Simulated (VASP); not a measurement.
# SrCu2Sb2 (P4/nmm) in VASP: a series of runs

The runs below take SrCu2Sb2 through single point, with PBEsol.

All numbers are computed with VASP 6.6.1; they aren't measurements. Logs are shortened: lines on timing, memory, paths and dates and some standing lists are left out, and cuts for length are marked.

## 1. The cell of the first run

Symmetry: P4/nmm, No. 129, tetragonal system. The conventional cell has a = 4.326 Å, b = 4.326 Å, c = 10.227 Å, α = 90.00°, β = 90.00°, γ = 90.00°. Within 4.4 Å of Sr (site symmetry 4mm) lie 9 Sb at 3.26 to 3.77 Å and 9 Cu at 3.27 to 4.03 Å and 4 Sr at 4.33 Å. Within 3.4 Å of Cu (site symmetry 4mm) lie 5 Sb at 2.42 to 2.56 Å and 4 Sr at 3.32 Å. Within 3.3 Å of Cu (site symmetry -4m2) lie 4 Sb at 2.54 Å and 4 Cu at 3.06 Å and 4 Sr at 3.27 Å. Within 3.3 Å of Sb (site symmetry 4mm) lie 5 Cu at 2.42 to 2.54 Å and 4 Sr at 3.26 Å. Sb (site symmetry -4m2) has 4 Cu at 2.56 Å and 4 Sb at 3.06 Å and 4 Sr at 3.43 Å within 3.5 Å.

## 2. Single point, PBEsol (19.14 Å³/atom)

The input, INCAR:

```
PREC = Accurate ; ENCUT = 600
EDIFF = 1E-6 ; ISMEAR = 0
SIGMA = 0.1 ; LREAL = F
LASPH = T ; NELM = 120
ALGO = Normal ; ISIF = 2
LWAVE = F ; LCHARG = F
GGA = PS ; NBANDS = 53
GGA_COMPAT = F
```

The input, KPOINTS:

```
Automatic mesh
0
Gamma
  8 8 4
```

The input, POSCAR:

```
SrCu2Sb2
1.0
    4.3263228739      0.0000000000      0.0000000000
    0.0000000000      4.3263228739      0.0000000000
    0.0000000000      0.0000000000     10.2265581238
Sr Cu Sb
2 4 4
Direct
    0.5000000000      0.0000000000      0.2396232237
    0.0000000000      0.5000000000      0.7603767763
    0.5000000000      0.0000000000      0.6339947265
    0.0000000000      0.0000000000      0.0000000000
    0.0000000000      0.5000000000      0.3660052735
    0.5000000000      0.5000000000      0.0000000000
    0.0000000000      0.5000000000      0.1293176422
    0.5000000000      0.5000000000      0.5000000000
    0.0000000000      0.0000000000      0.5000000000
    0.5000000000      0.0000000000      0.8706823578
```

Potentials or basis: VASP PAW PBE potentials, release 64 (Sr_sv, Cu, Sb).

On the command line:

```console
$ cat potpaw_PBE.64/Sr_sv/POTCAR potpaw_PBE.64/Cu/POTCAR potpaw_PBE.64/Sb/POTCAR > POTCAR
$ mpirun -np 1 vasp_std > vasp.out
```

OUTCAR:

```text
PREC = Accurate
   ENCUT = 600
   EDIFF = 1E-6
   ISMEAR = 0
   LREAL = F
   LASPH = T
   NELM = 120
   ISIF = 2
   GGA = PS

 ion  position               nearest neighbor table
   1  0.500  0.000  0.240-   7 3.26   7 3.26   7 3.26   7 3.26   6 3.27   4 3.27   4 3.27   6 3.27
                             5 3.32   5 3.32   5 3.32   5 3.32   8 3.43   9 3.43   9 3.43   8 3.43
   2  0.000  0.500  0.760-  10 3.26  10 3.26  10 3.26  10 3.26   6 3.27   6 3.27   4 3.27   4 3.27
                             3 3.32   3 3.32   3 3.32   3 3.32   8 3.43   9 3.43   8 3.43   9 3.43
   3  0.500  0.000  0.634-  10 2.42   9 2.56   8 2.56   8 2.56   9 2.56   2 3.32   2 3.32   2 3.32
                             2 3.32
   4  0.000  0.000  0.000-   7 2.54  10 2.54   7 2.54  10 2.54   2 3.27   1 3.27   1 3.27   2 3.27

   5  0.000  0.500  0.366-   7 2.42   8 2.56   9 2.56   9 2.56   8 2.56   1 3.32   1 3.32   1 3.32
                             1 3.32
   6  0.500  0.500  0.000-   7 2.54  10 2.54  10 2.54   7 2.54   1 3.27   1 3.27   2 3.27   2 3.27

   7  0.000  0.500  0.129-   5 2.42   4 2.54   6 2.54   4 2.54   6 2.54   1 3.26   1 3.26   1 3.26
                             1 3.26   2 3.77
   8  0.500  0.500  0.500-   3 2.56   5 2.56   3 2.56   5 2.56   9 3.06   9 3.06   9 3.06   9 3.06
                             2 3.43   1 3.43   2 3.43   1 3.43
   9  0.000  0.000  0.500-   3 2.56   5 2.56   5 2.56   3 2.56   8 3.06   8 3.06   8 3.06   8 3.06
                             1 3.43   2 3.43   2 3.43   1 3.43
  10  0.500  0.000  0.871-   3 2.42   4 2.54   6 2.54   6 2.54   4 2.54   2 3.26   2 3.26   2 3.26
                             2 3.26   1 3.77

  LATTYP: Found a simple tetragonal cell.
 ALAT       =     4.3263228739
 C/A-ratio  =     2.3637991019

  Lattice vectors:

 A1 = (   4.3263228739,   0.0000000000,   0.0000000000)
 A2 = (   0.0000000000,   4.3263228739,   0.0000000000)
 A3 = (   0.0000000000,   0.0000000000,  10.2265581238)

Analysis of symmetry for initial positions (statically):
=====================================================================
 Subroutine PRICEL returns:
 Original cell was already a primitive cell.

 Routine SETGRP: Setting up the symmetry group for a
 simple tetragonal supercell.

 Subroutine GETGRP returns: Found 16 space group operations
 (whereof  8 operations were pure point group operations)
 out of a pool of 16 trial point group operations.

The static configuration has the point symmetry D_2d.
 The point group associated with its full space group is D_4h.

Analysis of symmetry for dynamics (positions and initial velocities):
[... 134 lines left out ...]
   ISIF   =      2    stress and relaxation
   ISYM   =      2    0-nonsym 1-usesym 2-fastsym
   POTIM  = 0.5000    time-step for ionic-motion
   TEBEG  =    0.0;   TEEND  =   0.0 temperature during run
   PSTRESS=    0.0 pullay stress
   NELECT =      84.0000    total number of electrons
   NUPDOWN=      -1.0000    fix difference up-down
   EMIN   =  10.00;   EMAX   =-10.00  energy-range for DOS
   EFERMI =   0.00;   METHOD = LEGACY
   ISMEAR =     0;   SIGMA  =   0.10  broadening in eV -4-tet -1-fermi 0-gaus
   EFERMI_NEDOS =   21; number of points for ismear=-14 and -15
   IALGO  =     38    algorithm
   IMIX   =      4    mixing-type and parameters
     AMIX     =   0.40;   BMIX     =  1.00
     AMIX_MAG =   1.60;   BMIX_MAG =  1.00
  volume/ion in A,a.u.               =      19.14       129.17
  Fermi-wavevector in a.u.,A,eV,Ry     =   1.244072  2.350955 21.057939  1.547715
  Thomas-Fermi vector in A             =   2.378355
   LORBIT       =      0    0 simple, 1 ext, 2 COOP (PROOUT), +10 PAW based schemes
   GGA     = PS    functional components
   LHFCALC =     F    Hartree Fock is set to
   AEXX    =    0.0000 exact exchange contribution
   IVDW    =     0    specifies the selected vdW correction
   LEPSILON=     F    determine dielectric tensor
   LRPA    =     F    only Hartree local field effects (RPA)
 non-spin polarized calculation
 Gauss-broadening in eV      SIGMA  =   0.10
  energy-cutoff  :      600.00
  volume of cell :      191.41
 maximum number of plane-waves:      6432
 NGX is ok and might be reduce to    36
   NGX = 17   NGY = 17   NGZ = 41

 number of electron      83.9999965 magnetization

 Free energy of the ion-electron system (eV)
  ---------------------------------------------------
  ext. energy  EPLUGINS =         0.00000000
  ---------------------------------------------------
  free energy    TOTEN  =       -42.78008690 eV

  energy without entropy =      -42.76566246  energy(sigma->0) =      -42.77287468

 E-fermi :   8.2315     XC(G=0): -11.1573

 val. band max:        8.1946480800   @ k =   0.2500   0.1250   0.0000
 cond. band min:       8.2369829469   @ k =   0.3750   0.1250   0.5000
 fundamental gap:      0.0423348670
 Fermi energy:         8.2315177208

 k-point     1 :       0.0000    0.0000    0.0000
  band No.  band energies     occupation
      1     -26.9072      2.00000
      2     -26.9067      2.00000
      3      -9.2221      2.00000
      4      -9.1359      2.00000
      5      -9.0058      2.00000
      6      -9.0058      2.00000
[... 1333 lines left out ...]
     52      12.3494      0.00000
     53      12.8847      0.00000

 [... further k-points ...]
[... 5 lines left out ...]
  --------------------------------------------------------------------------------------
  -------------------------------------------------------------------------------------
  Total       15.2774931     15.2774931     15.2344415      0.0000000      0.0000000      0.0000000
  in kB      127.8778516    127.8778516    127.5174952      0.0000000      0.0000000      0.0000000
  external PRESSURE =     127.7577328 kB  Pullay stress =       0.0000000 kB

 VOLUME and BASIS-vectors are now :
 -----------------------------------------------------------------------------
  energy-cutoff  :      600.00
  volume of cell :      191.41
      direct lattice vectors                 reciprocal lattice vectors
     4.326322874  0.000000000  0.000000000     0.231143174  0.000000000  0.000000000
     0.000000000  4.326322874  0.000000000     0.000000000  0.231143174  0.000000000
     0.000000000  0.000000000 10.226558124     0.000000000  0.000000000  0.097784610

 POSITION                                       TOTAL-FORCE (eV/Angst)
 -----------------------------------------------------------------------------------
      2.16316      0.00000      2.45052        -0.000000     -0.000000      0.002179
      0.00000      2.16316      7.77604        -0.000000     -0.000000     -0.002179
      2.16316      0.00000      6.48358        -0.000000     -0.000000      0.027191
      0.00000      0.00000      0.00000        -0.000000      0.000000      0.000000
      0.00000      2.16316      3.74297        -0.000000     -0.000000     -0.027191
      2.16316      2.16316      0.00000         0.000000     -0.000000      0.000000
      0.00000      2.16316      1.32247        -0.000000     -0.000000      0.016202
      2.16316      2.16316      5.11328        -0.000000     -0.000000      0.000000
      0.00000      0.00000      5.11328        -0.000000      0.000000      0.000000
      2.16316      0.00000      8.90408         0.000000      0.000000     -0.016202
 -----------------------------------------------------------------------------------
    total drift:                                0.000000      0.000000      0.000000

  FREE ENERGIE OF THE ION-ELECTRON SYSTEM (eV)
  ---------------------------------------------------
  free  energy   TOTEN  =       -42.7800869009 eV

  energy  without entropy=      -42.7656624608  energy(sigma->0) =      -42.77287468
```

OSZICAR:

```text
N       E                     dE             d eps       ncg     rms          rms(c)
DAV:   1     0.865466046155E+03    0.86547E+03   -0.37239E+04  4770   0.201E+03
DAV:   2     0.741028086808E+02   -0.79136E+03   -0.76640E+03  4800   0.463E+02
DAV:   3    -0.389253539717E+02   -0.11303E+03   -0.10814E+03  5731   0.199E+02
DAV:   4    -0.492596412481E+02   -0.10334E+02   -0.10202E+02  8356   0.569E+01
DAV:   5    -0.498012296615E+02   -0.54159E+00   -0.53977E+00  8684   0.120E+01    0.445E+01
DAV:   6    -0.535222091607E+02   -0.37210E+01   -0.17187E+02  6623   0.212E+02    0.242E+01
DAV:   7    -0.424612128164E+02    0.11061E+02   -0.62805E+01  6463   0.126E+02    0.107E+01
DAV:   8    -0.431847417655E+02   -0.72353E+00   -0.68730E+00  7612   0.209E+01    0.773E+00
DAV:   9    -0.427791713731E+02    0.40557E+00   -0.20088E+00  7244   0.261E+01    0.226E+00
DAV:  10    -0.427801473305E+02   -0.97596E-03   -0.30964E-01  6948   0.141E+01    0.137E+00
DAV:  11    -0.427885382753E+02   -0.83909E-02   -0.44567E-02  8316   0.375E+00    0.897E-01
DAV:  12    -0.427797740645E+02    0.87642E-02   -0.32593E-02  6940   0.323E+00    0.246E-01
DAV:  13    -0.427800815657E+02   -0.30750E-03   -0.51623E-03  7212   0.560E-01    0.782E-02
DAV:  14    -0.427800909544E+02   -0.93886E-05   -0.16240E-04  8036   0.165E-01    0.875E-02
DAV:  15    -0.427800903400E+02    0.61435E-06   -0.32748E-05  6604   0.101E-01    0.434E-02
DAV:  16    -0.427800891618E+02    0.11782E-05   -0.98034E-06  6516   0.665E-02    0.204E-02
DAV:  17    -0.427800877291E+02    0.14327E-05   -0.29086E-06  3908   0.257E-02    0.121E-02
DAV:  18    -0.427800869009E+02    0.82816E-06   -0.17965E-06  3556   0.208E-02
   1 F= -.42780087E+02 E0= -.42772875E+02  d E =-.144244E-01
```

Wall time 9.9 min (1 thread of Intel Xeon 6975P-C (Granite Rapids), shared host); peak memory 0.63 GiB.

What came out:

| Quantity | Value |
| --- | --- |
| Free energy | -42.7801 eV |
| Pressure | 12.8 GPa |
| Largest force | 0.027 eV/Å |
| Band gap on the k mesh | zero (bands 42 and 43 overlap by 1.17 eV) |

Forces in eV/Å, atoms in the order of the input:
```
Sr   0.000  0.000  0.002
Sr   0.000  0.000 -0.002
Cu   0.000  0.000  0.027
Cu   0.000  0.000  0.000
Cu   0.000  0.000 -0.027
Cu   0.000  0.000  0.000
Sb   0.000  0.000  0.016
Sb   0.000  0.000  0.000
Sb   0.000  0.000  0.000
Sb   0.000  0.000 -0.016
```

Levels at points of the mesh, in eV from the Fermi level:
```tsv
k point	band 40	band 41	band 42	band 43	band 44	band 45
(0.00, 0.00, 0.00)	0.04	0.13	0.49	0.50	0.50	2.11
(0.50, 0.00, 0.00)	-1.52	-0.61	-0.61	-0.43	-0.43	2.06
(0.50, 0.50, 0.00)	-2.49	-2.16	-2.16	2.23	2.23	2.80
(0.00, 0.00, 0.50)	-0.30	0.45	0.74	0.85	0.85	1.35
(0.50, 0.00, 0.50)	-0.82	-0.28	-0.28	-0.28	-0.28	1.67
(0.50, 0.50, 0.50)	-2.48	-2.20	-2.20	1.25	1.25	3.24
```

Caveat: the cell stands under pressure; the PAW data sets were made with another functional, which shifts forces and pressure a little; spin-orbit coupling is left out, which moves the levels of the heavy elements.

## 3. Single point, PBEsol (19.79 Å³/atom)

This run uses another cell than the first one, of 19.79 Å³/atom.

The input, INCAR:

```
SYSTEM = SrCu2Sb2
ALGO = Normal
EDIFF = 1E-6
ENCUT = 600
GGA = PS
GGA_COMPAT = .False.
ISIF = 2
ISMEAR = 0
LASPH = .True.
LCHARG = .False.
LREAL = .False.
LWAVE = .False.
NBANDS = 53
NELM = 120
PREC = Accurate
SIGMA = 0.1
```

The input, KPOINTS:

```
k-points
0
Gamma
  8 8 4
  0 0 0
```

The input, POSCAR:

```
SrCu2Sb2
1.0
    4.3777322429      0.0000000000      0.0000000000
    0.0000000000      4.3777322429      0.0000000000
    0.0000000000      0.0000000000     10.3282722322
Sr Cu Sb
2 4 4
Direct
    0.5000000000      0.0000000000      0.2391189655
    0.0000000000      0.5000000000      0.7608810345
    0.5000000000      0.0000000000      0.6335650900
    0.0000000000      0.0000000000      0.0000000000
    0.0000000000      0.5000000000      0.3664349100
    0.5000000000      0.5000000000      0.0000000000
    0.0000000000      0.5000000000      0.1291409529
    0.5000000000      0.5000000000      0.5000000000
    0.0000000000      0.0000000000      0.5000000000
    0.5000000000      0.0000000000      0.8708590471
```

Potentials or basis: VASP PAW PBE potentials, release 64 (Sr_sv, Cu, Sb).

On the command line:

```console
$ cat potpaw_PBE.64/Sr_sv/POTCAR potpaw_PBE.64/Cu/POTCAR potpaw_PBE.64/Sb/POTCAR > POTCAR
$ mpirun -np 1 vasp_std > vasp.out
```

It took 7.7 min on 1 thread of Intel Xeon 6975P-C (Granite Rapids), shared host; peak memory 0.64 GiB.

The run converged. Its results:

```
Free energy            : -43.2159 eV
Pressure               : 8.9 GPa
Largest force          : 0.032 eV/Å
Band gap on the k mesh : zero (bands 42 and 43 overlap by 1.21 eV)
```

Forces on the atoms (eV/Å):
```
Sr   0.000  0.000 -0.002
Sr   0.000  0.000  0.002
Cu   0.000  0.000  0.032
Cu   0.000  0.000  0.000
Cu   0.000  0.000 -0.032
Cu   0.000  0.000  0.000
Sb   0.000  0.000  0.013
Sb   0.000  0.000  0.000
Sb   0.000  0.000  0.000
Sb   0.000  0.000 -0.013
```

Levels at points of the mesh, in eV from the Fermi level:
```csv
k point,band 38,band 39,band 40,band 41,band 42,band 43,band 44,band 45,band 46,band 47
"(0.00, 0.00, 0.00)",-2.17,-0.02,0.06,0.19,0.48,0.48,0.51,2.14,2.14,2.27
"(0.50, 0.00, 0.00)",-1.69,-1.44,-1.44,-0.64,-0.64,-0.41,-0.41,2.01,2.01,3.12
"(0.50, 0.50, 0.00)",-3.01,-2.41,-2.41,-2.06,-2.06,2.20,2.20,2.74,2.74,3.21
"(0.00, 0.00, 0.50)",-1.78,-1.23,-0.26,0.51,0.81,0.81,0.81,1.30,1.71,1.71
"(0.50, 0.00, 0.50)",-1.74,-0.83,-0.83,-0.27,-0.27,-0.26,-0.26,1.67,1.67,2.16
"(0.50, 0.50, 0.50)",-3.00,-2.40,-2.40,-2.11,-2.11,1.23,1.23,3.19,3.19,4.28
```

Caveat: the cell stands under pressure; the PAW data sets were made with another functional, which shifts forces and pressure a little; spin-orbit coupling is left out, which moves the levels of the heavy elements.

[end of part 1 of 2]

The gap in the log of VASP goes by the Fermi energy; the results here count the filled bands.